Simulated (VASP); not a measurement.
# La2YC6 in VASP: further runs, part 2 of 2

VASP 6.6.1. Earlier steps stand in the parts before.

### Step 4. Single point, PBEsol

This run uses another cell than the first one, of 16.62 Å³/atom.

File INCAR:

```
SYSTEM = La2YC6
PREC = Accurate ; ENCUT = 520
EDIFF = 1E-6 ; ISMEAR = 0
SIGMA = 0.05 ; LREAL = .False.
LASPH = .True. ; NELM = 200
ALGO = Normal ; ISIF = 2
LWAVE = .False. ; LCHARG = .False.
GGA = PS ; NBANDS = 72
GGA_COMPAT = .False. ; LMAXMIX = 6
```

File KPOINTS:

```
Automatic mesh
0
Gamma
  1 1 1
  0 0 0
```

File POSCAR:

```
La2YC6
1.0
    6.6877452839      0.0000000000      0.0000000000
    0.0000000000      6.6877452839      0.0000000000
    0.0000000000      0.0000000000      6.6877452839
C La Y
12 4 2
Direct
    0.7387612602      0.8382063964      0.4836246799
    0.7495268942      0.0408621101      0.5321710765
    0.5372875382      0.6779443331      0.2129990843
    0.8284796111      0.7683750676      0.9637340303
    0.8522449499      0.3059199321      0.1192021035
    0.5417212688      0.7642501404      0.4065900677
    0.4072122735      0.3880136034      0.8284170098
    0.7000817069      0.7042995508      0.0930542613
    0.4697434932      0.2066220500      0.8592054414
    0.9402546475      0.3633637217      0.9605184826
    0.3381972013      0.2711290726      0.3492014334
    0.2256136701      0.3739965254      0.4651327531
    0.1085215128      0.6106081257      0.7042489191
    0.1568477908      0.5955679528      0.1728770003
    0.1065598591      0.1101003875      0.7113108878
    0.6858521344      0.3883591021      0.5109660847
    0.5892009405      0.0573768725      0.2064512478
    0.5465428798      0.8414000589      0.7772673375
```

Potentials or basis: VASP PAW PBE potentials, release 64 (C, La, Y_sv).

Run with:

```bash
> cat potpaw_PBE.64/C/POTCAR potpaw_PBE.64/La/POTCAR potpaw_PBE.64/Y_sv/POTCAR > POTCAR
> mpirun -np 1 vasp_gam > vasp.out
```

OUTCAR:

```text
SYSTEM = La2YC6
   PREC = Accurate
   ENCUT = 520
   EDIFF = 1E-6
   ISMEAR = 0
   LREAL = .False.
   LASPH = .True.
   NELM = 200
   ISIF = 2
   GGA = PS

 ion  position               nearest neighbor table
   1  0.739  0.838  0.484-   2 1.40   6 1.50  18 2.35  17 2.57
   2  0.750  0.041  0.532-   1 1.40  16 2.37  17 2.43  18 2.51  15 2.71
   3  0.537  0.678  0.213-   8 1.36   6 1.42  17 2.56  14 2.62  18 3.11
   4  0.828  0.768  0.964-   8 1.29  18 2.31  13 2.76  14 2.85  17 2.99
   5  0.852  0.306  0.119-  10 1.27  17 2.49  14 2.83
   6  0.542  0.764  0.407-   3 1.42   1 1.50  17 2.39  18 2.53  16 2.78
   7  0.407  0.388  0.828-   9 1.30  13 2.63  16 2.82  15 2.85  18 3.19
   8  0.700  0.704  0.093-   4 1.29   3 1.36  18 2.52  17 2.59
   9  0.470  0.207  0.859-   7 1.30  18 2.56  17 2.65  15 2.70
  10  0.940  0.363  0.961-   5 1.27  14 2.55  15 2.62  13 2.63
  11  0.338  0.271  0.349-  12 1.28  17 2.40  16 2.68  14 2.75
  12  0.226  0.374  0.465-  11 1.28  13 2.38  14 2.50  15 2.54
  13  0.109  0.611  0.704-  12 2.38   7 2.63  10 2.63   4 2.76  14 3.15  15 3.34  18 3.35  15 3.35
                            16 3.45  14 3.57
  14  0.157  0.596  0.173-  12 2.50  10 2.55   3 2.62  11 2.75   5 2.83   4 2.85  13 3.15  13 3.57

  15  0.107  0.110  0.711-  12 2.54  10 2.62   9 2.70   2 2.71   7 2.85  13 3.34  13 3.35  18 3.48
                            16 3.63
  16  0.686  0.388  0.511-   2 2.37  11 2.68   6 2.78   7 2.82  17 3.08  13 3.45  15 3.63  18 3.64

  17  0.589  0.057  0.206-   6 2.39  11 2.40   2 2.43   5 2.49   3 2.56   1 2.57   8 2.59   9 2.65
                             4 2.99  16 3.08  18 3.23  18 4.09
  18  0.547  0.841  0.777-   4 2.31   1 2.35   2 2.51   8 2.52   6 2.53   9 2.56   3 3.11   7 3.19
                            17 3.23  13 3.35  15 3.48  16 3.64  17 4.09

  LATTYP: Found a simple cubic cell.
 ALAT       =     6.6877452839

  Lattice vectors:

 A1 = (   6.6877452839,   0.0000000000,   0.0000000000)
 A2 = (   0.0000000000,   6.6877452839,   0.0000000000)
 A3 = (   0.0000000000,   0.0000000000,   6.6877452839)

Analysis of symmetry for initial positions (statically):
=====================================================================
 Subroutine PRICEL returns:
 Original cell was already a primitive cell.

 Routine SETGRP: Setting up the symmetry group for a
 simple cubic supercell.

 Subroutine GETGRP returns: Found  1 space group operations
 (whereof  1 operations were pure point group operations)
 out of a pool of 48 trial point group operations.

The static configuration has the point symmetry C_1 .

Analysis of symmetry for dynamics (positions and initial velocities):
=====================================================================
 Subroutine PRICEL returns:
 Original cell was already a primitive cell.

 Routine SETGRP: Setting up the symmetry group for a
 simple cubic supercell.

 Subroutine GETGRP returns: Found  1 space group operations
 (whereof  1 operations were pure point group operations)
 out of a pool of 48 trial point group operations.

The dynamic configuration has the point symmetry C_1 .

 Subroutine INISYM returns: Found  1 space group operations
 (whereof  1 operations are pure point group operations),
 and found     1 'primitive' translations

----------------------------------------------------------------------------------------

                                     Primitive cell

  volume of cell :     299.1157

[... 79 lines left out ...]
   number of dos      NEDOS =    301   number of ions     NIONS =     18
   total plane-waves  NPLWV = 125000
   dimension x,y,z NGX =    50 NGY =   50 NGZ =   50
   dimension x,y,z NGXF=   100 NGYF=  100 NGZF=  100
   ions per type =              12   4   2
   NGX,Y,Z   is equivalent  to a cutoff of  12.43, 12.43, 12.43 a.u.
   NGXF,Y,Z  is equivalent  to a cutoff of  24.86, 24.86, 24.86 a.u.
 SYSTEM =  La2YC6
   PREC   = accura    normal or accurate (medium, high low for compatibility)
   ISTART =      0    job   : 0-new  1-cont  2-samecut
   ICHARG =      2    charge: 1-file 2-atom 10-const
   ISPIN  =      1    spin polarized calculation?
   LNONCOLLINEAR =      F non collinear calculations
   LSORBIT =      F    spin-orbit coupling
   LASPH  =      T    aspherical Exc in radial PAW
   ENCUT  =  520.0 eV  38.22 Ry    6.18 a.u.  12.43 12.43 12.43*2*pi/ulx,y,z
   NELM   =    200;   NELMIN=  2; NELMDL= -5     # of ELM steps
   EDIFF  = 0.1E-05   stopping-criterion for ELM
   LREAL  =      F    real-space projection
   EDIFFG = 0.1E-04   stopping-criterion for IOM
   NSW    =      0    number of steps for IOM
   IBRION =     -1    ionic relax: 0-MD 1-quasi-New 2-CG
   NFREE  =      0    steps in history (QN), initial steepest desc. (CG)
   ISIF   =      2    stress and relaxation
   ISYM   =      2    0-nonsym 1-usesym 2-fastsym
   POTIM  = 0.5000    time-step for ionic-motion
   TEBEG  =    0.0;   TEEND  =   0.0 temperature during run
   PSTRESS=    0.0 pullay stress
   NELECT =     114.0000    total number of electrons
   NUPDOWN=      -1.0000    fix difference up-down
   EMIN   =  10.00;   EMAX   =-10.00  energy-range for DOS
   EFERMI =   0.00;   METHOD = LEGACY
   ISMEAR =     0;   SIGMA  =   0.05  broadening in eV -4-tet -1-fermi 0-gaus
   EFERMI_NEDOS =   21; number of points for ismear=-14 and -15
   IALGO  =     38    algorithm
   IMIX   =      4    mixing-type and parameters
     AMIX     =   0.40;   BMIX     =  1.00
     AMIX_MAG =   1.60;   BMIX_MAG =  1.00
  volume/ion in A,a.u.               =      16.62       112.14
  Fermi-wavevector in a.u.,A,eV,Ry     =   1.186944  2.242998 19.168363  1.408835
  Thomas-Fermi vector in A             =   2.323105
   LORBIT       =      0    0 simple, 1 ext, 2 COOP (PROOUT), +10 PAW based schemes
   GGA     = PS    functional components
   LHFCALC =     F    Hartree Fock is set to
   AEXX    =    0.0000 exact exchange contribution
   IVDW    =     0    specifies the selected vdW correction
   LEPSILON=     F    determine dielectric tensor
   LRPA    =     F    only Hartree local field effects (RPA)
 non-spin polarized calculation
 Gauss-broadening in eV      SIGMA  =   0.05
  energy-cutoff  :      520.00
  volume of cell :      299.12
 maximum number of plane-waves:      4061
 NGX is ok and might be reduce to    50
   NGX = 25   NGY = 25   NGZ = 25

 number of electron     113.9999999 magnetization

 Free energy of the ion-electron system (eV)
  ---------------------------------------------------
  ext. energy  EPLUGINS =         0.00000000
  ---------------------------------------------------
  free energy    TOTEN  =      -147.48257295 eV

  energy without entropy =     -147.48257295  energy(sigma->0) =     -147.48257295

 E-fermi :   6.1173     XC(G=0): -10.1677

 val. band max:        5.8275073127   @ k =   0.0000   0.0000   0.0000
 cond. band min:       6.6597502065   @ k =   0.0000   0.0000   0.0000
 fundamental gap:      0.8322428938
 Fermi energy:         6.1173331951

 k-point     1 :       0.0000    0.0000    0.0000
  band No.  band energies     occupation
      1     -36.4073      2.00000
      2     -36.1936      2.00000
      3     -26.5375      2.00000
      4     -26.4790      2.00000
      5     -26.2196      2.00000
      6     -25.7448      2.00000
[... 61 lines left out ...]
     68       7.9950      0.00000
     69       8.0246      0.00000
 [bands above 69 left out]

------------------------ aborting loop because EDIFF is reached ----------------------------------------

  FORCE on cell =-STRESS in cart. coord.  units (eV):
  Direction    XX          YY          ZZ          XY          YZ          ZX
  --------------------------------------------------------------------------------------
  -------------------------------------------------------------------------------------
  Total        1.1910958     -3.2388973      2.3997424     -0.7399448      6.9556387      4.3863397
  in kB        6.3799623    -17.3487662     12.8539334     -3.9634257     37.2570469     23.4949037
  external PRESSURE =       0.6283765 kB  Pullay stress =       0.0000000 kB

 VOLUME and BASIS-vectors are now :
 -----------------------------------------------------------------------------
  energy-cutoff  :      520.00
  volume of cell :      299.12
      direct lattice vectors                 reciprocal lattice vectors
     6.687745284  0.000000000  0.000000000     0.149527226  0.000000000  0.000000000
     0.000000000  6.687745284  0.000000000     0.000000000  0.149527226  0.000000000
     0.000000000  0.000000000  6.687745284     0.000000000  0.000000000  0.149527226

 POSITION                                       TOTAL-FORCE (eV/Angst)
 -----------------------------------------------------------------------------------
      4.94065      5.60571      3.23436         0.031850     -0.073781     -0.010727
      5.01264      0.27328      3.55902         0.008044      0.101473      0.021809
      3.59324      4.53392      1.42448        -0.052425     -0.042175     -0.023194
      5.54066      5.13870      6.44521         0.064639      0.046372     -0.082733
      5.69960      2.04591      0.79719        -0.055869     -0.052429      0.102416
      3.62289      5.11111      2.71917        -0.035142      0.006309      0.049289
[... 10 lines left out ...]
      3.94043      0.38372      1.38069        -0.017087     -0.006065     -0.015002
      3.65514      5.62707      5.19817         0.018310      0.000677      0.020496
 -----------------------------------------------------------------------------------
    total drift:                                0.000548      0.001866      0.000312

  FREE ENERGIE OF THE ION-ELECTRON SYSTEM (eV)
  ---------------------------------------------------
  free  energy   TOTEN  =      -147.4825729488 eV

  energy  without entropy=     -147.4825729488  energy(sigma->0) =     -147.48257295
```

It took 83 s on 1 thread of Intel Xeon 8481C, shared host; peak memory 0.35 GiB.

Results:

```yaml
Free_energy: -147.4826 eV
Pressure: 0.1 GPa
Largest_force: 0.149 eV/Å
```

Forces in eV/Å, atoms in the order of the input:
```
C    0.032 -0.074 -0.011
C    0.008  0.101  0.022
C   -0.052 -0.042 -0.023
C    0.065  0.046 -0.083
C   -0.056 -0.052  0.102
C   -0.035  0.006  0.049
C   -0.033  0.106 -0.007
C   -0.012 -0.035  0.042
C    0.049 -0.098  0.018
C    0.072  0.052 -0.119
C    0.060 -0.066 -0.085
C   -0.071  0.051  0.068
La  -0.029 -0.010 -0.011
La  -0.007  0.017  0.013
La  -0.007 -0.011  0.012
La   0.015  0.014  0.006
Y   -0.017 -0.006 -0.015
Y    0.018  0.001  0.020
```

Stress tensor (GPa, compression positive):
```
 0.64 -0.40  2.35
-0.40 -1.73  3.73
 2.35  3.73  1.29
```

Caveat: the k points lie up to 0.94 Å⁻¹ apart, too coarse for converged energies, forces and pressures; the PAW data sets were made with another functional, which shifts forces and pressure a little; spin-orbit coupling is left out, which moves the levels of the heavy elements.

### Step 5. The runs side by side

```tsv
cell	smearing	pressure (GPa)	largest force (eV/Å)
a = 6.833 Å, 18 atoms, atomic positions A	gaussian 0.1 eV	-0.2	5.05
a = 6.833 Å, 18 atoms, atomic positions B	gaussian 0.1 eV	1.7	8.45
a = 6.688 Å, 18 atoms, atomic positions C	gaussian 0.05 eV	0.1	0.15
```

Alike in all rows: task single point; level PBEsol; potentials or basis VASP PAW PBE potentials, release 64 (C, La, Y_sv); no spin polarisation; k mesh 1 × 1 × 1; cutoff (eV) 520.

Caveats: all runs use coarse meshes; the PAW data sets were made with another functional, which shifts forces and pressure a little; spin-orbit coupling is left out, which moves the levels of the heavy elements.

Total energies depend on the potentials used, so only differences within one code and one set of settings carry meaning.
